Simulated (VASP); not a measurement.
# AlIr (Pm-3m) in VASP: further runs

Runs on AlIr. Level: PBEsol. Tasks: single point.

Everything below comes from runs of VASP 6.6.1. Logs are shortened: lines on timing, memory, paths and dates and some standing lists are left out, and cuts for length are marked.

## (1) Starting point

Symmetry: Pm-3m, No. 221, cubic system. The conventional cell has a = 3.034 Å, b = 3.034 Å, c = 3.034 Å, α = 90.00°, β = 90.00°, γ = 90.00°. Al (site symmetry m-3m) has 8 Ir at 2.63 Å as nearest neighbours. Ir (site symmetry m-3m) has 8 Al at 2.63 Å as nearest neighbours.

The cell comes from a database or a generator and needn't be the stable form of this composition.

## (2) Single point, PBEsol

File INCAR:

```
ALGO = Normal
EDIFF = 1E-6
ENCUT = 520
GGA = PS
ISIF = 2
ISMEAR = -1
LASPH = True
LCHARG = False
LREAL = False
LWAVE = False
NBANDS = 13
NELM = 80
PREC = Accurate
SIGMA = 0.1
```

File KPOINTS:

```
k-points
0
Gamma
  10 10 10
```

File POSCAR:

```
AlIr
1.0
    3.0339615585      0.0000000000      0.0000000000
    0.0000000000      3.0339615585      0.0000000000
    0.0000000000      0.0000000000      3.0339615585
Al Ir
1 1
Direct
    0.0000000000      0.0000000000      0.0000000000
    0.5000000000      0.5000000000      0.5000000000
```

Potentials or basis: VASP PAW PBE potentials, release 64 (Al, Ir).

The run is started by

```
$ cat potpaw_PBE.64/Al/POTCAR potpaw_PBE.64/Ir/POTCAR > POTCAR
$ mpirun -np 1 vasp_std > vasp.out
```

OUTCAR:

```text
EDIFF = 1E-6
   ENCUT = 520
   GGA = PS
   ISIF = 2
   ISMEAR = -1
   LASPH = True
   LREAL = False
   NELM = 80
   PREC = Accurate

 ion  position               nearest neighbor table
   1  0.000  0.000  0.000-   2 2.63   2 2.63   2 2.63   2 2.63   2 2.63   2 2.63   2 2.63   2 2.63

   2  0.500  0.500  0.500-   1 2.63   1 2.63   1 2.63   1 2.63   1 2.63   1 2.63   1 2.63   1 2.63

  LATTYP: Found a simple cubic cell.
 ALAT       =     3.0339615585

  Lattice vectors:

 A1 = (   3.0339615585,   0.0000000000,   0.0000000000)
 A2 = (   0.0000000000,   3.0339615585,   0.0000000000)
 A3 = (   0.0000000000,   0.0000000000,   3.0339615585)

Analysis of symmetry for initial positions (statically):
=====================================================================
 Subroutine PRICEL returns:
 Original cell was already a primitive cell.

 Routine SETGRP: Setting up the symmetry group for a
 simple cubic supercell.

 Subroutine GETGRP returns: Found 48 space group operations
 (whereof 48 operations were pure point group operations)
 out of a pool of 48 trial point group operations.

The static configuration has the point symmetry O_h .

Analysis of symmetry for dynamics (positions and initial velocities):
=====================================================================
 Subroutine PRICEL returns:
 Original cell was already a primitive cell.

 Routine SETGRP: Setting up the symmetry group for a
 simple cubic supercell.

 Subroutine GETGRP returns: Found 48 space group operations
 (whereof 48 operations were pure point group operations)
 out of a pool of 48 trial point group operations.

The dynamic configuration has the point symmetry O_h .

 Subroutine INISYM returns: Found 48 space group operations
 (whereof 48 operations are pure point group operations),
 and found     1 'primitive' translations

----------------------------------------------------------------------------------------

                                     Primitive cell

  volume of cell :      27.9274

  direct lattice vectors                    reciprocal lattice vectors
     3.033961559  0.000000000  0.000000000     0.329602067  0.000000000  0.000000000
     0.000000000  3.033961559  0.000000000     0.000000000  0.329602067  0.000000000
     0.000000000  0.000000000  3.033961559     0.000000000  0.000000000  0.329602067

  length of vectors
     3.033961559  3.033961559  3.033961559     0.329602067  0.329602067  0.329602067

  position of ions in fractional coordinates (direct lattice)
     0.000000000  0.000000000  0.000000000
     0.500000000  0.500000000  0.500000000

  ion indices of the primitive-cell ions
   primitive index   ion index
                 1           1
                 2           2

----------------------------------------------------------------------------------------

 KPOINTS: k-points

Automatic generation of k-mesh.
 Grid dimensions read from file:
 generate k-points for:   10   10   10

 Generating k-lattice:

  Cartesian coordinates                     Fractional coordinates (reciprocal lattice)
     0.032960207  0.000000000  0.000000000     0.100000000  0.000000000  0.000000000
     0.000000000  0.032960207  0.000000000     0.000000000  0.100000000  0.000000000
     0.000000000  0.000000000  0.032960207     0.000000000  0.000000000  0.100000000

  Length of vectors
     0.032960207  0.032960207  0.032960207

  Shift w.r.t. Gamma in fractional coordinates (k-lattice)
     0.000000000  0.000000000  0.000000000

 Subroutine IBZKPT returns following result:
 ===========================================

 Found     56 irreducible k-points:

 Following reciprocal coordinates:
            Coordinates               Weight
  0.000000  0.000000  0.000000      1.000000
  0.100000  0.000000  0.000000      6.000000
  0.200000  0.000000  0.000000      6.000000
  0.300000  0.000000  0.000000      6.000000
  0.400000  0.000000  0.000000      6.000000
  0.500000  0.000000  0.000000      3.000000
[... 16 lines left out ...]
  0.200000  0.100000  0.100000     24.000000
  0.300000  0.100000  0.100000     24.000000
 [... further k-points ...]
   k-points           NKPTS =     56   k-points in BZ     NKDIM =     56   number of bands    NBANDS=     13
   number of dos      NEDOS =    301   number of ions     NIONS =      2
   total plane-waves  NPLWV =  13824
   dimension x,y,z NGX =    24 NGY =   24 NGZ =   24
   dimension x,y,z NGXF=    48 NGYF=   48 NGZF=   48
   ions per type =               1   1
   NGX,Y,Z   is equivalent  to a cutoff of  13.15, 13.15, 13.15 a.u.
   NGXF,Y,Z  is equivalent  to a cutoff of  26.30, 26.30, 26.30 a.u.
 SYSTEM =  unknown system
   PREC   = accura    normal or accurate (medium, high low for compatibility)
   ISTART =      0    job   : 0-new  1-cont  2-samecut
   ICHARG =      2    charge: 1-file 2-atom 10-const
   ISPIN  =      1    spin polarized calculation?
   LNONCOLLINEAR =      F non collinear calculations
   LSORBIT =      F    spin-orbit coupling
   LASPH  =      T    aspherical Exc in radial PAW
   ENCUT  =  520.0 eV  38.22 Ry    6.18 a.u.   5.64  5.64  5.64*2*pi/ulx,y,z
   NELM   =     80;   NELMIN=  2; NELMDL= -5     # of ELM steps
   EDIFF  = 0.1E-05   stopping-criterion for ELM
   LREAL  =      F    real-space projection
   EDIFFG = 0.1E-04   stopping-criterion for IOM
   NSW    =      0    number of steps for IOM
   IBRION =     -1    ionic relax: 0-MD 1-quasi-New 2-CG
   NFREE  =      0    steps in history (QN), initial steepest desc. (CG)
   ISIF   =      2    stress and relaxation
   ISYM   =      2    0-nonsym 1-usesym 2-fastsym
   POTIM  = 0.5000    time-step for ionic-motion
   TEBEG  =    0.0;   TEEND  =   0.0 temperature during run
   PSTRESS=    0.0 pullay stress
   NELECT =      12.0000    total number of electrons
   NUPDOWN=      -1.0000    fix difference up-down
   EMIN   =  10.00;   EMAX   =-10.00  energy-range for DOS
   EFERMI =   0.00;   METHOD = LEGACY
   ISMEAR =    -1;   SIGMA  =   0.10  broadening in eV -4-tet -1-fermi 0-gaus
   EFERMI_NEDOS =   21; number of points for ismear=-14 and -15
   IALGO  =     38    algorithm
   IMIX   =      4    mixing-type and parameters
     AMIX     =   0.40;   BMIX     =  1.00
     AMIX_MAG =   1.60;   BMIX_MAG =  1.00
  volume/ion in A,a.u.               =      13.96        94.23
  Fermi-wavevector in a.u.,A,eV,Ry     =   1.235355  2.334483 20.763884  1.526102
  Thomas-Fermi vector in A             =   2.370008
   LORBIT       =      0    0 simple, 1 ext, 2 COOP (PROOUT), +10 PAW based schemes
   GGA     = PS    functional components
   LHFCALC =     F    Hartree Fock is set to
   AEXX    =    0.0000 exact exchange contribution
   IVDW    =     0    specifies the selected vdW correction
   LEPSILON=     F    determine dielectric tensor
   LRPA    =     F    only Hartree local field effects (RPA)
 non-spin polarized calculation
  energy-cutoff  :      520.00
  volume of cell :       27.93
 maximum number of plane-waves:       772
 NGX is ok and might be reduce to    24
   NGX = 11   NGY = 11   NGZ = 11

 number of electron      12.0000001 magnetization

 Free energy of the ion-electron system (eV)
  ---------------------------------------------------
  ext. energy  EPLUGINS =         0.00000000
  ---------------------------------------------------
  free energy    TOTEN  =       -15.77069953 eV

  energy without entropy =      -15.74923969  energy(sigma->0) =      -15.75996961

 E-fermi :  10.1459     XC(G=0): -12.5305

 val. band max:       10.0872519235   @ k =   0.5000   0.4000   0.0000
 cond. band min:      10.1744282246   @ k =   0.5000   0.4000   0.1000
 fundamental gap:      0.0871763011
 Fermi energy:        10.1459462290

 k-point     1 :       0.0000    0.0000    0.0000
  band No.  band energies     occupation
      1      -1.7656      2.00000
      2       4.6280      2.00000
      3       4.6280      2.00000
      4       8.4564      2.00000
      5       8.4564      2.00000
      6       8.4564      2.00000
      7      14.3380      0.00000
      8      14.3380      0.00000
      9      14.3380      0.00000
     10      19.8886      0.00000
     11      19.8886      0.00000
     12      21.0752      0.00000
     13      28.3933      0.00000

 k-point     2 :       0.1000    0.0000    0.0000
  band No.  band energies     occupation
      1      -1.5711      2.00000
      2       4.6907      2.00000
      3       4.6980      2.00000
      4       8.2156      2.00000
      5       8.2156      2.00000
      6       8.4806      2.00000
      7      13.4120      0.00000
      8      14.7262      0.00000
      9      14.7262      0.00000
     10      19.4316      0.00000
     11      20.3050      0.00000
     12      21.9950      0.00000
     13      27.6639      0.00000

 k-point     3 :       0.2000    0.0000    0.0000
  band No.  band energies     occupation
      1      -1.0046      2.00000
      2       4.7976      2.00000
      3       4.8619      2.00000
      4       7.6799      2.00000
      5       7.6799      2.00000
      6       8.5449      2.00000
      7      11.8313      0.00000
      8      15.7035      0.00000
      9      15.7035      0.00000
     10      18.3937      0.00000
     11      20.6289      0.00000
     12      24.4930      0.00000
     13      25.9482      0.00000
[... 305 lines left out ...]
 k-point    23 :       0.2000    0.1000    0.1000
  band No.  band energies     occupation
      1      -0.6317      2.00000
      2       4.9672      2.00000
      3       5.0041      2.00000
      4       7.3636      2.00000
      5       7.4703      2.00000
      6       8.0955      2.00000
      7      12.4828      0.00000
      8      14.8972      0.00000
      9      15.0301      0.00000
     10      19.4583      0.00000
     11      21.5356      0.00000
     12      24.3087      0.00000
     13      24.9211      0.00000

 k-point    24 :       0.3000    0.1000    0.1000
  band No.  band energies     occupation
      1       0.2343      2.00000
      2       4.7102      2.00000
      3       5.2364      2.00000
      4       6.8747      2.00000
      5       7.0672      2.00000
      6       8.1917      2.00000
      7      11.1763      0.00007
      8      15.8962      0.00000
      9      16.0002      0.00000
     10      18.6679      0.00000
     11      21.9291      0.00000
     12      22.8723      0.00000
     13      24.1857      0.00000

 [... further k-points ...]
[... 5 lines left out ...]
  --------------------------------------------------------------------------------------
  -------------------------------------------------------------------------------------
  Total       -1.6408447     -1.6408447     -1.6408447     -0.0000000      0.0000000     -0.0000000
  in kB      -94.1342873    -94.1342873    -94.1342873     -0.0000000      0.0000000     -0.0000000
  external PRESSURE =     -94.1342873 kB  Pullay stress =       0.0000000 kB

 VOLUME and BASIS-vectors are now :
 -----------------------------------------------------------------------------
  energy-cutoff  :      520.00
  volume of cell :       27.93
      direct lattice vectors                 reciprocal lattice vectors
     3.033961559  0.000000000  0.000000000     0.329602067  0.000000000  0.000000000
     0.000000000  3.033961559  0.000000000     0.000000000  0.329602067  0.000000000
     0.000000000  0.000000000  3.033961559     0.000000000  0.000000000  0.329602067

 POSITION                                       TOTAL-FORCE (eV/Angst)
 -----------------------------------------------------------------------------------
      0.00000      0.00000      0.00000         0.000000      0.000000      0.000000
      1.51698      1.51698      1.51698         0.000000      0.000000      0.000000
 -----------------------------------------------------------------------------------
    total drift:                                0.000000     -0.000000     -0.000000

  FREE ENERGIE OF THE ION-ELECTRON SYSTEM (eV)
  ---------------------------------------------------
  free  energy   TOTEN  =       -15.7706995250 eV

  energy  without entropy=      -15.7492396901  energy(sigma->0) =      -15.75996961
```

It took 18 s on 1 thread of Intel Xeon 8259CL, shared host; peak memory 0.15 GiB.

What came out:

```
Free energy            : -15.7707 eV
Pressure               : -9.4 GPa
Band gap on the k mesh : none (metal or under the smearing width)
```

Caveat: the PAW data sets were made with another functional, which shifts forces and pressure a little.

## (3) Single point, PBEsol

This run uses another cell than the first one, of 14.50 Å³/atom, 1.038 times its volume.

File INCAR:

```
SYSTEM = AlIr
ALGO = Normal ; EDIFF = 1E-7
ENCUT = 520 ; GGA = PS
ISIF = 2 ; ISMEAR = -1
LASPH = .True. ; LCHARG = .False.
LREAL = .False. ; LWAVE = .False.
NBANDS = 13 ; NELM = 60
PREC = Accurate ; SIGMA = 0.1
```

File KPOINTS:

```
k-points
0
Gamma
  10 10 10
  0 0 0
```

File POSCAR:

```
AlIr
1.0
    3.0723702126      0.0000000000      0.0000000000
    0.0000000000      3.0723702126      0.0000000000
    0.0000000000      0.0000000000      3.0723702126
Al Ir
1 1
Direct
    0.0000000000      0.0000000000      0.0000000000
    0.5000000000      0.5000000000      0.5000000000
```

Potentials or basis: VASP PAW PBE potentials, release 64 (Al, Ir).

The run is started by

```
$ cat potpaw_PBE.64/Al/POTCAR potpaw_PBE.64/Ir/POTCAR > POTCAR
$ mpirun -np 1 vasp_std > vasp.out
```

OUTCAR:

```text
SYSTEM = AlIr
   EDIFF = 1E-7
   ENCUT = 520
   GGA = PS
   ISIF = 2
   ISMEAR = -1
   LASPH = .True.
   LREAL = .False.
   NELM = 60
   PREC = Accurate

 ion  position               nearest neighbor table
   1  0.000  0.000  0.000-   2 2.66   2 2.66   2 2.66   2 2.66   2 2.66   2 2.66   2 2.66   2 2.66

   2  0.500  0.500  0.500-   1 2.66   1 2.66   1 2.66   1 2.66   1 2.66   1 2.66   1 2.66   1 2.66

  LATTYP: Found a simple cubic cell.
 ALAT       =     3.0723702126

  Lattice vectors:

 A1 = (   3.0723702126,   0.0000000000,   0.0000000000)
 A2 = (   0.0000000000,   3.0723702126,   0.0000000000)
 A3 = (   0.0000000000,   0.0000000000,   3.0723702126)

Analysis of symmetry for initial positions (statically):
=====================================================================
 Subroutine PRICEL returns:
 Original cell was already a primitive cell.

 Routine SETGRP: Setting up the symmetry group for a
 simple cubic supercell.

 Subroutine GETGRP returns: Found 48 space group operations
 (whereof 48 operations were pure point group operations)
 out of a pool of 48 trial point group operations.

The static configuration has the point symmetry O_h .

Analysis of symmetry for dynamics (positions and initial velocities):
=====================================================================
 Subroutine PRICEL returns:
 Original cell was already a primitive cell.

 Routine SETGRP: Setting up the symmetry group for a
 simple cubic supercell.

 Subroutine GETGRP returns: Found 48 space group operations
 (whereof 48 operations were pure point group operations)
 out of a pool of 48 trial point group operations.

The dynamic configuration has the point symmetry O_h .

 Subroutine INISYM returns: Found 48 space group operations
 (whereof 48 operations are pure point group operations),
 and found     1 'primitive' translations

----------------------------------------------------------------------------------------

                                     Primitive cell

[... 114 lines left out ...]
   LORBIT       =      0    0 simple, 1 ext, 2 COOP (PROOUT), +10 PAW based schemes
   GGA     = PS    functional components
   LHFCALC =     F    Hartree Fock is set to
   AEXX    =    0.0000 exact exchange contribution
   IVDW    =     0    specifies the selected vdW correction
   LEPSILON=     F    determine dielectric tensor
   LRPA    =     F    only Hartree local field effects (RPA)
 non-spin polarized calculation
  energy-cutoff  :      520.00
  volume of cell :       29.00
 maximum number of plane-waves:       804
 NGX is ok and might be reduce to    24
   NGX = 11   NGY = 11   NGZ = 11

 number of electron      12.0000000 magnetization

 Free energy of the ion-electron system (eV)
  ---------------------------------------------------
  ext. energy  EPLUGINS =         0.00000000
  ---------------------------------------------------
  free energy    TOTEN  =       -15.68337904 eV

  energy without entropy =      -15.66083777  energy(sigma->0) =      -15.67210841

 E-fermi :   9.5689     XC(G=0): -12.3424

 val. band max:        9.5202931570   @ k =   0.5000   0.4000   0.0000
 cond. band min:       9.6031004660   @ k =   0.5000   0.4000   0.1000
 fundamental gap:      0.0828073090
 Fermi energy:         9.5689089603

 k-point     1 :       0.0000    0.0000    0.0000
  band No.  band energies     occupation
      1      -1.9617      2.00000
      2       4.3772      2.00000
      3       4.3772      2.00000
      4       7.9831      2.00000
      5       7.9831      2.00000
      6       7.9831      2.00000
      7      13.7126      0.00000
      8      13.7126      0.00000
      9      13.7126      0.00000
     10      19.1977      0.00000
     11      19.1977      0.00000
     12      19.9669      0.00000
     13      27.6843      0.00000
[... 354 lines left out ...]
  band No.  band energies     occupation
      1      -0.0187      2.00000
      2       4.4017      2.00000
      3       4.9499      2.00000
      4       6.4901      2.00000
      5       6.6696      2.00000
      6       7.7359      2.00000
      7      10.5646      0.00009
      8      15.1732      0.00000
      9      15.3352      0.00000
     10      18.0923      0.00000
     11      21.0774      0.00000
     12      22.0265      0.00000
     13      23.2724      0.00000

 [... further k-points ...]
[... 5 lines left out ...]
  --------------------------------------------------------------------------------------
  -------------------------------------------------------------------------------------
  Total       -2.9746075     -2.9746075     -2.9746075      0.0000000      0.0000000     -0.0000000
  in kB     -164.3310424   -164.3310424   -164.3310424      0.0000000      0.0000000     -0.0000000
  external PRESSURE =    -164.3310424 kB  Pullay stress =       0.0000000 kB

 VOLUME and BASIS-vectors are now :
 -----------------------------------------------------------------------------
  energy-cutoff  :      520.00
  volume of cell :       29.00
      direct lattice vectors                 reciprocal lattice vectors
     3.072370213  0.000000000  0.000000000     0.325481609  0.000000000  0.000000000
     0.000000000  3.072370213  0.000000000     0.000000000  0.325481609  0.000000000
     0.000000000  0.000000000  3.072370213     0.000000000  0.000000000  0.325481609

 POSITION                                       TOTAL-FORCE (eV/Angst)
 -----------------------------------------------------------------------------------
      0.00000      0.00000      0.00000         0.000000      0.000000      0.000000
      1.53619      1.53619      1.53619         0.000000      0.000000      0.000000
 -----------------------------------------------------------------------------------
    total drift:                                0.000000     -0.000000     -0.000000

  FREE ENERGIE OF THE ION-ELECTRON SYSTEM (eV)
  ---------------------------------------------------
  free  energy   TOTEN  =       -15.6833790380 eV

  energy  without entropy=      -15.6608377734  energy(sigma->0) =      -15.67210841
```

stdout:

```text
POSCAR found type information on POSCAR AlIr
 POSCAR found :  2 types and       2 ions
 scaLAPACK will be used
 -----------------------------------------------------------------------------
|                                                                             |
|                                                                             |
|     You enforced a specific xc type in the INCAR file but a different       |
|     I HOPE YOU KNOW WHAT YOU ARE DOING!                                     |
|                                                                             |
 -----------------------------------------------------------------------------

 LDA part: xc-table for (Slater+PW92), standard interpolation
 POSCAR, INCAR and KPOINTS ok, starting setup
 FFT: planning ... GRIDC
 FFT: planning ... GRID_SOFT
 FFT: planning ... GRID
 WAVECAR not read
 entering main loop
```

Wall time 23 s (1 thread of Intel Xeon 8259CL, shared host); peak memory 0.15 GiB.

Results:

```
Free energy            : -15.6834 eV
Pressure               : -16.4 GPa
Band gap on the k mesh : none (metal or under the smearing width)
```

Caveat: so large a pressure means that the cell lies far from this level's equilibrium, or that cutoff or potentials fall short; the potentials were made for another functional, which shifts forces and pressure.
